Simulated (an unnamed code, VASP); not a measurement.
# SnSe in two plane-wave programs, part 2 of 2

One calculation is typed for both programs; each brings its own data sets and cutoff. How far apart do they land? The cell is taken from a series of VASP runs on this material, whose earlier steps may have relaxed, scaled or displaced it; both programs get it as it stands.

VASP 6.6.1 and the unnamed code.

So far: Set-up; the unnamed code: band structure, HSE06, spin-orbit coupling.

### 3. VASP: band structure, HSE06, spin-orbit coupling

Level of this step: HSE06, spin-orbit coupling; plane waves and PAW (Sn_d, Se) (VASP).

The same cell, functional, mesh and smearing now go to VASP, with its own data sets and cutoff.

Lines of VASP's logs that name or quote its potential files are left out.

The run reads the wave functions of an earlier VASP run, which isn't shown here.

INCAR reads:

```
SYSTEM = SnSe
PREC = Accurate
ENCUT = 357
EDIFF = 1E-06
NELM = 100
ISMEAR = 0
SIGMA = 0.03
LREAL = .FALSE.
ALGO = Normal
LHFCALC = .TRUE.
AEXX = 0.25
GGA = PE
HFSCREEN = 0.2
LASPH = .TRUE.
LNONCOLLINEAR = .TRUE.
MAGMOM = 0 0 0 0 0 0
NBANDS = 32
GGA_COMPAT = .FALSE.
LSORBIT = .TRUE.
PRECFOCK = Fast
LORBIT = 11
LWAVE = .FALSE.
LCHARG = .FALSE.
KPAR = 4
```

POSCAR reads:

```
SnSe
1.0
    0.0000000000      3.0100000000      3.0100000000
    3.0100000000      0.0000000000      3.0100000000
    3.0100000000      3.0100000000      0.0000000000
Sn Se
1 1
Direct
    0.0000000000      0.0000000000      0.0000000000
    0.5000000000      0.5000000000      0.5000000000
```

KPOINTS reads:

```
Automatic mesh
0
Gamma
4 4 4
0 0 0
```

KPOINTS_OPT reads:

```
Line mode
10
Line-mode
Reciprocal
  0.00000000   0.00000000   0.00000000 GAMMA
  0.50000000   0.00000000   0.50000000 X

  0.50000000   0.00000000   0.50000000 X
  0.50000000   0.25000000   0.75000000 W

  0.50000000   0.25000000   0.75000000 W
  0.37500000   0.37500000   0.75000000 K

  0.37500000   0.37500000   0.75000000 K
  0.00000000   0.00000000   0.00000000 GAMMA

  0.00000000   0.00000000   0.00000000 GAMMA
  0.50000000   0.50000000   0.50000000 L

  0.50000000   0.50000000   0.50000000 L
  0.62500000   0.25000000   0.62500000 U

  0.62500000   0.25000000   0.62500000 U
  0.50000000   0.25000000   0.75000000 W

  0.50000000   0.25000000   0.75000000 W
  0.50000000   0.50000000   0.50000000 L

  0.50000000   0.50000000   0.50000000 L
  0.37500000   0.37500000   0.75000000 K

  0.62500000   0.25000000   0.62500000 U
  0.50000000   0.00000000   0.50000000 X
```

Potentials, in the order of the species: Sn_d and Se (PBE family, release 64).

The run is started by

```sh
$ mpirun -np 4 vasp_ncl
```

Numbers of over 12 decimals in the logs are rounded to 6 here.

The log of the run:

```text
[banner, memory and clock lines left out]
running    4 mpi-ranks, on    1 nodes
 distrk:  each k-point on    1 cores,    4 groups
 distr:  one band on    1 cores,    1 groups

 POSCAR found type information on POSCAR SnSe
 POSCAR found :  2 types and       2 ions
 LDA part: xc-table for (Slater+PW92), standard interpolation
 found WAVECAR, reading the header
 POSCAR, INCAR and KPOINTS ok, starting setup
 FFT: planning ... GRIDC
 FFT: planning ... GRID_SOFT
 FFT: planning ... GRID
 reading WAVECAR
 the WAVECAR file was read successfully
 initial charge from wavefunction
 entering main loop
       N       E                     dE             d eps       ncg     rms          rms(c)
DAV:   1    -0.987592156665E+01   -0.98759E+01   -0.10402E+00   592   0.127E+01    0.163E+00
DAV:   2    -0.988265636179E+01   -0.67348E-02   -0.68978E-02   568   0.182E+00    0.105E+00
DAV:   3    -0.987848327370E+01    0.41731E-02   -0.68870E-03   696   0.887E-01    0.645E-01
DAV:   4    -0.987769624395E+01    0.78703E-03   -0.17125E-03   592   0.370E-01    0.372E-01
DAV:   5    -0.987751140327E+01    0.18484E-03   -0.26842E-04   608   0.167E-01    0.208E-01
DAV:   6    -0.987742337120E+01    0.88032E-04   -0.46440E-05   568   0.737E-02    0.112E-01
DAV:   7    -0.987739472179E+01    0.28649E-04   -0.21869E-05   592   0.372E-02    0.592E-02
DAV:   8    -0.987738641116E+01    0.83106E-05   -0.59063E-06   520   0.182E-02    0.320E-02
DAV:   9    -0.987738409920E+01    0.23120E-05   -0.18262E-06   504   0.109E-02    0.179E-02
DAV:  10    -0.987738337982E+01    0.71938E-06   -0.61304E-07   344   0.650E-03
   1 F= -.98773834E+01 E0= -.98773834E+01  d E =-.175274E-23  mag=    -0.0000    -0.0000    -0.0000
 Start KPOINTS_OPT (optional k-point list driver)
k-point batch [1-8\100]
       N       E                     dE             ncg
DAV:   1     0.687853934920E+02   -0.11494E+04      560
DAV:   2    -0.132911724236E+04   -0.13979E+04      544
DAV:   3    -0.153257906503E+04   -0.20346E+03      576
DAV:   4    -0.154271084535E+04   -0.10132E+02      616
DAV:   5    -0.154300049798E+04   -0.28965E+00      736
DAV:   6    -0.154300643031E+04   -0.59323E-02      688
DAV:   7    -0.154300664887E+04   -0.21856E-03      768
DAV:   8    -0.154300665230E+04   -0.34305E-05      576
DAV:   9    -0.154300665243E+04   -0.12685E-06      464
[...]
k-point batch [97-100\100]
       N       E                     dE             ncg
DAV:   1     0.225810475176E+04   -0.21890E+04      280
DAV:   2     0.156126397647E+04   -0.69684E+03      264
DAV:   3     0.146541535131E+04   -0.95849E+02      320
DAV:   4     0.146114460709E+04   -0.42707E+01      312
DAV:   5     0.146102805324E+04   -0.11655E+00      416
DAV:   6     0.146102686110E+04   -0.11921E-02      376
DAV:   7     0.146102684449E+04   -0.16608E-04      408
DAV:   8     0.146102684427E+04   -0.22148E-06      264
```

OUTCAR, selected parts (step 3):

```text
ion  position               nearest neighbor table
   1  0.000  0.000  0.000-   2 3.01   2 3.01   2 3.01   2 3.01   2 3.01   2 3.01
   2  0.500  0.500  0.500-   1 3.01   1 3.01   1 3.01   1 3.01   1 3.01   1 3.01

  LATTYP: Found a face centered cubic cell.
 ALAT       =     6.0200000000

 Subroutine GETGRP returns: Found 48 space group operations
 (whereof 48 operations were pure point group operations)

The static configuration has the point symmetry O_h .

 Found      8 irreducible k-points:

   k-points           NKPTS =      8   k-points in BZ     NKDIM =     64   number of bands    NBANDS=     32

   dimension x,y,z NGX =    28 NGY =   28 NGZ =   28
   dimension x,y,z NGXF=    56 NGYF=   56 NGZF=   56

   ENCUT  =  357.0 eV  26.24 Ry    5.12 a.u.   6.56  6.56  6.56*2*pi/ulx,y,z

   NELECT =      20.0000    total number of electrons

 k-points in reciprocal lattice and weights: Automatic mesh
   0.00000000  0.00000000  0.00000000       0.016
   0.25000000  0.00000000  0.00000000       0.125
   0.50000000  0.00000000  0.00000000       0.062
   0.25000000  0.25000000  0.00000000       0.094
   0.50000000  0.25000000  0.00000000       0.375
  -0.25000000  0.25000000  0.00000000       0.188
   0.50000000  0.50000000  0.00000000       0.047
  -0.25000000  0.50000000  0.25000000       0.094

  exchange ACFDT corr.  =         0.00000000  see jH, gK, PRB 81, 115126

 average (electrostatic) potential at core
       1 -95.6955       2 -49.2507

 E-fermi :   5.7610

 k-point     1 :       0.0000    0.0000    0.0000
  band No.  band energies     occupation
    ...
     16       2.4287      1.00000
     17       2.9048      1.00000
     18       2.9048      1.00000
     19       2.9048      1.00000
     20       2.9048      1.00000
     21       9.8666      0.00000
     22       9.8666      0.00000
     23      10.6644      0.00000
     24      10.6644      0.00000
     25      10.6644      0.00000
    ...

 k-point     2 :       0.2500    0.0000    0.0000
  band No.  band energies     occupation
    ...
     16       2.6694      1.00000
     17       2.9831      1.00000
     18       2.9831      1.00000
     19       4.3345      1.00000
     20       4.3345      1.00000
     21       7.7602      0.00000
     22       7.7602      0.00000
     23       8.2567      0.00000
     24       8.2567      0.00000
     25       8.4799      0.00000
    ...

 k-point     3 :       0.5000    0.0000    0.0000
  band No.  band energies     occupation
    ...
     16       2.8492      1.00000
     17       3.1233      1.00000
     18       3.1233      1.00000
     19       5.5534      1.00000
     20       5.5534      1.00000
     21       6.0845      0.00000
     22       6.0845      0.00000
     23       6.8327      0.00000
     24       6.8327      0.00000
     25       7.1849      0.00000
    ...

  energy-cutoff  :      357.00
  volume of cell :       54.54
      direct lattice vectors                 reciprocal lattice vectors
     0.000000000  3.010000000  3.010000000    -0.166112957  0.166112957  0.166112957
     3.010000000  0.000000000  3.010000000     0.166112957 -0.166112957  0.166112957
     3.010000000  3.010000000  0.000000000     0.166112957  0.166112957 -0.166112957

 POSITION                                       TOTAL-FORCE (eV/Angst)
 -----------------------------------------------------------------------------------
      0.00000      0.00000      0.00000         0.000000      0.000000      0.000000
      3.01000      3.01000      3.01000        -0.000000     -0.000000     -0.000000
 -----------------------------------------------------------------------------------
    total drift:                                0.000003     -0.000001     -0.000000

  FREE ENERGIE OF THE ION-ELECTRON SYSTEM (eV)
  ---------------------------------------------------
  free  energy   TOTEN  =        -9.8773833798 eV

  energy  without entropy=       -9.8773833798  energy(sigma->0) =       -9.87738338

 Spin-Orbit-Coupling matrix elements
 Ion:    1  E_soc:     -0.0844717
 Ion:    2  E_soc:     -0.0402878

 total charge
# of ion       s       p       d       tot
------------------------------------------
    1        1.401   0.659   9.991  12.051
    2        1.501   2.309   0.026   3.836
--------------------------------------------------
tot          2.902   2.968  10.017  15.887

 magnetization (x)
# of ion       s       p       d       tot
------------------------------------------
    1        0.000   0.000  -0.000  -0.000
    2       -0.000  -0.000  -0.000  -0.000
--------------------------------------------------
tot         -0.000  -0.000  -0.000  -0.000

 magnetization (y)
# of ion       s       p       d       tot
------------------------------------------
    1        0.000  -0.000   0.000  -0.000
    2        0.000  -0.000   0.000  -0.000
--------------------------------------------------
tot          0.000  -0.000   0.000  -0.000

 magnetization (z)
# of ion       s       p       d       tot
------------------------------------------
    1       -0.000  -0.000  -0.000  -0.000
    2        0.000   0.000   0.000   0.000
--------------------------------------------------
tot         -0.000  -0.000   0.000  -0.000

[... 3 further parts left out ...]
```

The k-mesh is coarse for exact exchange; levels may shift by about 0.1 eV on a finer one.

### 4. Side by side

Known differences besides the potentials themselves: spin-orbit coupling enters by fully relativistic files in the unnamed code and inside the spheres in VASP; exact exchange at q = 0 is treated differently, which shows on coarse meshes; VASP keeps PBE cores, the unnamed code makes them for the functional; the data sets hold 30 valence electrons in the unnamed code (fully relativistic PAW (standard-fr) files) and 20 in VASP; the cutoff is 420 eV in the unnamed code and 357 eV in VASP; VASP takes a coarser grid for exact exchange (PRECFOCK = Fast). Total energies have different zeros and are not compared.

The two programs side by side:

```csv
quantity,unnamed code,VASP,difference
gap over the path points (eV),0.213,0.202,+0.011
```

Levels at points of the path, from each program's valence-band top (eV; 8 filled, then empty):

```csv
k (reciprocal lattice),unnamed code,VASP
0.000 0.000 0.000,-5.67 -5.67 -3.19 -3.19 -2.70 -2.70 -2.70 -2.70 4.22 4.22 5.05 5.05 5.05 5.05,-5.69 -5.69 -3.19 -3.19 -2.71 -2.71 -2.71 -2.71 4.25 4.25 5.05 5.05 5.05 5.05
0.500 0.000 0.500,-6.79 -6.79 -6.49 -6.49 -4.60 -4.60 -4.30 -4.30 3.15 3.15 5.59 5.59 6.18 6.18,-6.80 -6.80 -6.49 -6.49 -4.60 -4.60 -4.31 -4.31 3.15 3.15 5.60 5.60 6.16 6.16
0.500 0.222 0.722,-7.87 -7.87 -5.80 -5.80 -5.46 -5.46 -1.39 -1.39 1.82 1.82 4.85 4.85 5.41 5.41,-7.87 -7.87 -5.80 -5.80 -5.46 -5.46 -1.41 -1.41 1.82 1.82 4.84 4.84 5.39 5.39
0.403 0.347 0.750,-8.01 -8.01 -6.01 -6.01 -4.25 -4.25 -2.66 -2.66 3.08 3.08 4.18 4.18 5.75 5.75,-8.01 -8.01 -6.01 -6.01 -4.25 -4.25 -2.67 -2.67 3.08 3.08 4.17 4.17 5.74 5.74
0.125 0.125 0.250,-7.13 -7.13 -3.48 -3.48 -2.54 -2.54 -1.33 -1.33 2.23 2.23 2.78 2.78 4.31 4.31,-7.14 -7.14 -3.49 -3.49 -2.56 -2.56 -1.35 -1.35 2.23 2.23 2.77 2.77 4.30 4.30
0.278 0.278 0.278,-7.98 -7.98 -2.92 -2.92 -2.60 -2.60 -1.08 -1.08 1.86 1.86 2.37 2.37 2.62 2.62,-7.99 -7.99 -2.92 -2.92 -2.62 -2.62 -1.10 -1.10 1.88 1.88 2.37 2.37 2.61 2.61
0.514 0.472 0.514,-9.22 -9.22 -2.86 -2.86 -2.57 -2.57 0.00 0.00 0.23 0.23 1.38 1.38 1.83 1.83,-9.22 -9.22 -2.87 -2.87 -2.58 -2.58 0.00 0.00 0.22 0.22 1.39 1.39 1.83 1.83
0.556 0.389 0.556,-8.94 -8.94 -4.16 -4.16 -3.10 -3.10 -1.37 -1.37 1.45 1.45 2.20 2.20 3.81 3.81,-8.94 -8.94 -4.16 -4.16 -3.11 -3.11 -1.38 -1.38 1.44 1.44 2.20 2.20 3.80 3.80
0.583 0.250 0.667,-7.99 -7.99 -5.99 -5.99 -4.50 -4.50 -2.38 -2.38 2.81 2.81 4.30 4.30 5.73 5.73,-8.00 -8.00 -5.99 -5.99 -4.50 -4.50 -2.39 -2.39 2.81 2.81 4.29 4.29 5.72 5.72
0.500 0.306 0.694,-8.17 -8.17 -5.41 -5.41 -5.17 -5.17 -1.24 -1.24 1.51 1.51 4.85 4.85 5.10 5.10,-8.17 -8.17 -5.41 -5.41 -5.17 -5.17 -1.26 -1.26 1.52 1.52 4.84 4.84 5.09 5.09
```

Among the levels compared at these points, filled levels agree within 18 meV and empty ones within 27 meV.

### 5. What came out

* difference in gap over the path points (band structure, HSE06, spin-orbit coupling): 0.011 eV

The difference in gap over the path points is 0.011 eV (band structure, HSE06, spin-orbit coupling), within the 0.08 eV picked in this series as the mark of a large difference. How closely two codes agree says nothing of how well the functional describes the real material.

[Lines on the potential files, build, host, timing and source positions are cut from VASP's logs without a mark.]

[Logs are printed without paths, hosts, clocks, repeated set-up lines and the standing remarks that a program may print on its own settings, such as how far it seeks lower states.]

[Hosts, paths, dates, database ids (printed as entryN), source tags and the programs' standing remarks are cut or masked in the printed files.]
